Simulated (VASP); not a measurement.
# Gap, carriers and strain in TlBr, part 7 of 7

Aim: the gap of TlBr, the masses at its band edges and their response to strain. The start is a cell from a database of measured crystal structures.

VASP 6.6.1, plane waves and PAW; the level of theory is named at each step.

So far, least gap on mesh and path (eV): step 3 (bands on a dense mesh) 1.86; step 8 (k-mesh 8×8×8, points per path segment 16) 1.86; step 10 (k-mesh 8×8×8, points per path segment 16, strain hydrostatic …) 1.82; step 14 (k-mesh 8×8×8, points per path segment 16, strain along x -0.5 %) 1.82; step 16 (k-mesh 8×8×8, points per path segment 16, strain along x 0.5 %) 1.86.

## (19) Bands with HSE06

This step: HSE06; plane waves and PAW (Tl_d, Br) (VASP 6.6.1).

A quarter of screened exact exchange corrects much of the semilocal gap error; its cost forces a coarser mesh.

File INCAR:

```
SYSTEM = TlBr
PREC = Accurate
ENCUT = 400
EDIFF = 1E-06
NELM = 100
ISMEAR = 0
SIGMA = 0.02
LREAL = .FALSE.
ALGO = Normal
LHFCALC = .TRUE.
AEXX = 0.25
GGA = PE
HFSCREEN = 0.2
LASPH = .TRUE.
NBANDS = 16
PRECFOCK = Fast
LORBIT = 11
LWAVE = .FALSE.
LCHARG = .FALSE.
KPAR = 4
ISIF = 2
```

File POSCAR:

```
TlBr
1.0
    3.9800000000      0.0000000000      0.0000000000
    0.0000000000      3.9800000000      0.0000000000
    0.0000000000      0.0000000000      3.9800000000
Tl Br
1 1
Direct
    0.0000000000      0.0000000000      0.0000000000
    0.5000000000      0.5000000000      0.5000000000
```

File KPOINTS:

```
Automatic mesh
0
Gamma
4 4 4
0 0 0
```

File KPOINTS_OPT:

```
Line mode
8
Line-mode
Reciprocal
  0.00000000   0.00000000   0.00000000 GAMMA
  0.00000000   0.50000000   0.00000000 X

  0.00000000   0.50000000   0.00000000 X
  0.50000000   0.50000000   0.00000000 M

  0.50000000   0.50000000   0.00000000 M
  0.00000000   0.00000000   0.00000000 GAMMA

  0.00000000   0.00000000   0.00000000 GAMMA
  0.50000000   0.50000000   0.50000000 R

  0.50000000   0.50000000   0.50000000 R
  0.00000000   0.50000000   0.00000000 X

  0.50000000   0.50000000   0.00000000 M
  0.50000000   0.50000000   0.50000000 R
```

PAW data sets: Tl_d and Br (PBE family, release 64).

The run starts from files that an earlier step left in the folder.

On the command line:

```sh
mpirun -np 4 vasp_std
```

The program printed:

```text
[banner, memory and clock lines left out]
running    4 mpi-ranks, on    1 nodes
 distrk:  each k-point on    1 cores,    4 groups
 distr:  one band on    1 cores,    1 groups

 POSCAR found type information on POSCAR TlBr
 POSCAR found :  2 types and       2 ions
 LDA part: xc-table for (Slater+PW92), standard interpolation
 found WAVECAR, reading the header
 POSCAR, INCAR and KPOINTS ok, starting setup
 FFT: planning ... GRIDC
 FFT: planning ... GRID_SOFT
 FFT: planning ... GRID
 reading WAVECAR
 the WAVECAR file was read successfully
 initial charge from wavefunction
 entering main loop
       N       E                     dE             d eps       ncg     rms          rms(c)
DAV:   1    -0.659903212325E+01   -0.65990E+01   -0.32487E-01   320   0.423E+00    0.844E-01
DAV:   2    -0.660042719507E+01   -0.13951E-02   -0.27738E-02   344   0.837E-01    0.478E-01
DAV:   3    -0.659888236588E+01    0.15448E-02   -0.28276E-03   384   0.382E-01    0.243E-01
DAV:   4    -0.659863281611E+01    0.24955E-03   -0.64159E-04   344   0.170E-01    0.140E-01
DAV:   5    -0.659857566366E+01    0.57152E-04   -0.79638E-05   368   0.633E-02    0.838E-02
DAV:   6    -0.659855186855E+01    0.23795E-04   -0.11119E-05   344   0.269E-02    0.477E-02
DAV:   7    -0.659854326133E+01    0.86072E-05   -0.42320E-06   360   0.152E-02    0.265E-02
DAV:   8    -0.659854048541E+01    0.27759E-05   -0.15949E-06   336   0.904E-03    0.147E-02
DAV:   9    -0.659853976036E+01    0.72506E-06   -0.57833E-07   184   0.553E-03
   1 F= -.65985398E+01 E0= -.65985398E+01  d E =-.806397E-14
 Start KPOINTS_OPT (optional k-point list driver)
k-point batch [1-10\48]
       N       E                     dE             ncg
DAV:   1    -0.328190327436E+02   -0.26349E+04      320
DAV:   2    -0.117657108880E+04   -0.11438E+04      400
DAV:   3    -0.123525581366E+04   -0.58685E+02      376
DAV:   4    -0.123599479317E+04   -0.73898E+00      440
DAV:   5    -0.123599856063E+04   -0.37675E-02      408
DAV:   6    -0.123599860904E+04   -0.48410E-04      384
DAV:   7    -0.123599861011E+04   -0.10749E-05      352
DAV:   8    -0.123599861016E+04   -0.48766E-07      304
[...]
k-point batch [41-48\48]
       N       E                     dE             ncg
DAV:   1     0.706908708142E+03   -0.50947E+04      272
DAV:   2    -0.124237418728E+03   -0.83115E+03      320
DAV:   3    -0.160271192902E+03   -0.36034E+02      296
DAV:   4    -0.160685546905E+03   -0.41435E+00      328
DAV:   5    -0.160687605402E+03   -0.20585E-02      320
DAV:   6    -0.160687625831E+03   -0.20429E-04      320
DAV:   7    -0.160687626170E+03   -0.33883E-06      232
```

Wall time 6.2 min (4 MPI ranks of AMD EPYC 7R43, shared host); peak memory 0.93 GiB.

OUTCAR, selected parts (step 19):

```text
   k-points           NKPTS =     10   k-points in BZ     NKDIM =     64   number of bands    NBANDS=     16

   NELECT =      20.0000    total number of electrons

  exchange ACFDT corr.  =         0.00000000  see jH, gK, PRB 81, 115126

 E-fermi :   1.9764

 k-point     1 :       0.0000    0.0000    0.0000
  band No.  band energies     occupation
    ...
      6      -9.3990      2.00000
      7      -2.9551      2.00000
      8       0.2670      2.00000
      9       0.2670      2.00000
     10       0.2670      2.00000
     11       9.7284      0.00000
     12       9.7284      0.00000
     13      10.1954      0.00000
     14      10.1954      0.00000
     15      10.1954      0.00000
    ...

  Total        0.3675056      0.3675056      0.3675056      0.0000000      0.0000000     -0.0000000
  in kB        9.3395375      9.3395375      9.3395375      0.0000000      0.0000000     -0.0000000
  external PRESSURE =       9.3395375 kB  Pullay stress =       0.0000000 kB

 POSITION                                       TOTAL-FORCE (eV/Angst)
 -----------------------------------------------------------------------------------
      0.00000      0.00000      0.00000         0.000000      0.000000      0.000000
      1.99000      1.99000      1.99000         0.000000      0.000000      0.000000
 -----------------------------------------------------------------------------------
    total drift:                               -0.000001     -0.000001     -0.000001

  FREE ENERGIE OF THE ION-ELECTRON SYSTEM (eV)
  ---------------------------------------------------
  free  energy   TOTEN  =        -6.5985397604 eV

  energy  without entropy=       -6.5985397604  energy(sigma->0) =       -6.59853976

[... 7 parts as in an earlier step ...]

[... 9 further parts left out ...]
```

The k-mesh is coarse for exact exchange; levels may shift by about 0.1 eV on a finer one. The PAW data sets were made with PBE, which is usual practice but a small mismatch for other functionals.

Numbers from this step:

```yaml
scf_cycles: 9
free_energy_toten: -6.599 eV
fermi_energy: 1.976 eV
pressure: 0.9340 GPa
least_gap_on_mesh_and_path: 2.569 eV
least_direct_gap_on_mesh_and_path: 2.569 eV
valence_top_at_k: 0, 0.5, 0
conduction_bottom_at_k: 0, 0.5, 0
least_direct_gap_at_k: 0, 0.5, 0
```

Electronic bands along the path, in eV, zero at the valence-band top; v1 is the highest filled band, c1 the lowest empty one:

```csv
point,v4,v3,v2,v1,c1,c2,c3,c4
Γ,-4.83,-1.61,-1.61,-1.61,7.85,7.85,8.32,8.32
0.43 of the way,-5.32,-1.42,-1.42,-1.19,5.42,7.67,7.67,8.15
X,-6.01,-1.09,-1.09,0.00,2.57,6.71,6.71,8.91
0.43 of the way,-5.56,-2.18,-1.05,-0.92,3.84,6.10,7.21,9.57
M,-3.85,-3.34,-3.34,-0.99,5.76,5.76,8.50,8.60
0.43 of the way,-5.28,-2.73,-1.14,-0.66,4.32,6.22,7.52,9.77
Γ,-4.83,-1.61,-1.61,-1.61,7.85,7.85,8.32,8.32
0.43 of the way,-5.19,-2.10,-2.10,-0.42,5.63,5.81,5.81,10.57
R,-2.74,-2.31,-2.31,-2.31,2.84,2.84,2.84,14.02
0.57 of the way,-5.12,-2.25,-1.63,-1.27,4.34,4.66,7.32,10.58
X,-6.01,-1.09,-1.09,0.00,2.57,6.71,6.71,8.91
jump to M,-3.85,-3.34,-3.34,-0.99,5.76,5.76,8.50,8.60
0.43 of the way,-3.51,-2.99,-2.99,-1.56,4.50,4.50,5.52,10.22
R,-2.74,-2.31,-2.31,-2.31,2.84,2.84,2.84,14.02
```

Of the projections kept (Tl, Br), the largest for each band there; the rest of the weight can lie on other orbitals:

```csv
point,v4,v3,v2,v1,c1,c2,c3,c4
Γ,Tl 0.88,Br 0.96,Br 0.96,Br 0.96,Br 0.55,Br 0.55,Tl 0.79,Tl 0.79
X,Tl 0.74,Br 0.98,Br 0.98,Br 0.60,Tl 0.77,Tl 0.90,Tl 0.90,Br 1.00
M,Tl 0.99,Br 0.90,Br 0.90,Br 1.00,Tl 0.57,Tl 0.57,Tl 1.00,Br 0.66
Γ,Tl 0.88,Br 0.96,Br 0.96,Br 0.96,Br 0.55,Br 0.55,Tl 0.79,Tl 0.79
R,Tl 1.00,Br 0.95,Br 0.95,Br 0.95,Tl 0.91,Tl 0.91,Tl 0.91,Br 0.73
X,Tl 0.74,Br 0.98,Br 0.98,Br 0.60,Tl 0.77,Tl 0.90,Tl 0.90,Br 1.00
```

The electronic bands as a text plot (rows in eV, shown from -6.0 to 8.0 only):

```
    7.7 |++++       ++    ++++++  +                   +   +
    7.1 | +  ++   ++           +++ ++               ++ ++
    6.5 |  +   ++++          ++      ++                +++ +
    6.0 |          ++++++++++  +     ++++++        +
    5.4 |   +         +  +             ++  +          +   +++
    4.8 |            +    ++ ++          ++      ++ ++
    4.2 |    +      +       +                      +++      ++
    3.6 |     +    +                       +++  ++++  +      ++
    3.0 |      + ++                         +++++++    ++      ++
    2.5 |       +                                        +
    1.9 |
    1.3 |
    0.7 |
    0.1 |      ***                                       *
   -0.5 |     *   *         ***      ****             ***
   -1.0 |   ********************   **    **         ** *****
   -1.6 |****     * *     **   ********    *       ****     **
   -2.2 |          * *       ***       ***************        ***
   -2.8 |           ***  ****                 ***           *****
   -3.4 |             ****                  **   **       ****
   -4.0 |             ***                  *              **
   -4.6 |*           *   *        *      **        *
   -5.1 | ***       *     ******** ******           **
   -5.7 |    *******                                  ****
         Γ      X      M          Γ            R        X|M     R
```

At this level the gap is 2.57 eV.

## (20) Outcome

```
gap, PBE                                                               : 1.86 eV
gap with spin-orbit coupling                                           : 1.35 eV
gap, HSE06 without spin-orbit coupling                                 : 2.57 eV
electron masses, over edge bands and x, y, z, with spin-orbit coupling : 0.30 to 0.30 electron masses
hole masses, over edge bands and x, y, z, with spin-orbit coupling     : 0.26 to 0.44 electron masses
mean electronic dielectric constant                                    : 6.04
```

In this Pm-3m structure, which need not be the stable phase, the PBE gap is 1.86 eV and direct. Spin-orbit coupling changes the gap by -0.51 eV. HSE06, on a coarser mesh, gives 2.57 eV, 0.71 eV more. The two step lengths give masses within 1 % of each other, so the edges are near parabolic along x, y and z; other directions were not tested. Stretching all axes by 0.5 % moves the gap by +40 meV. Where a small direct gap sets a mass, a semilocal functional that makes the gap too small makes the mass too light; phonons, excitons and temperature are left out.

[Lines on the potential files, build, host, timing and source positions are cut from VASP's logs without a mark.]

[Logs are printed without paths, hosts, clocks, repeated set-up lines and the standing remarks that a program may print on its own settings, such as how far it seeks lower states.]

[Hosts, paths, dates, database ids (printed as entryN), source tags and the programs' standing remarks are cut or masked in the printed files.]

[In band tables of VASP the shares of atoms and orbitals are scaled to a sum of 1 inside the atoms' spheres.]
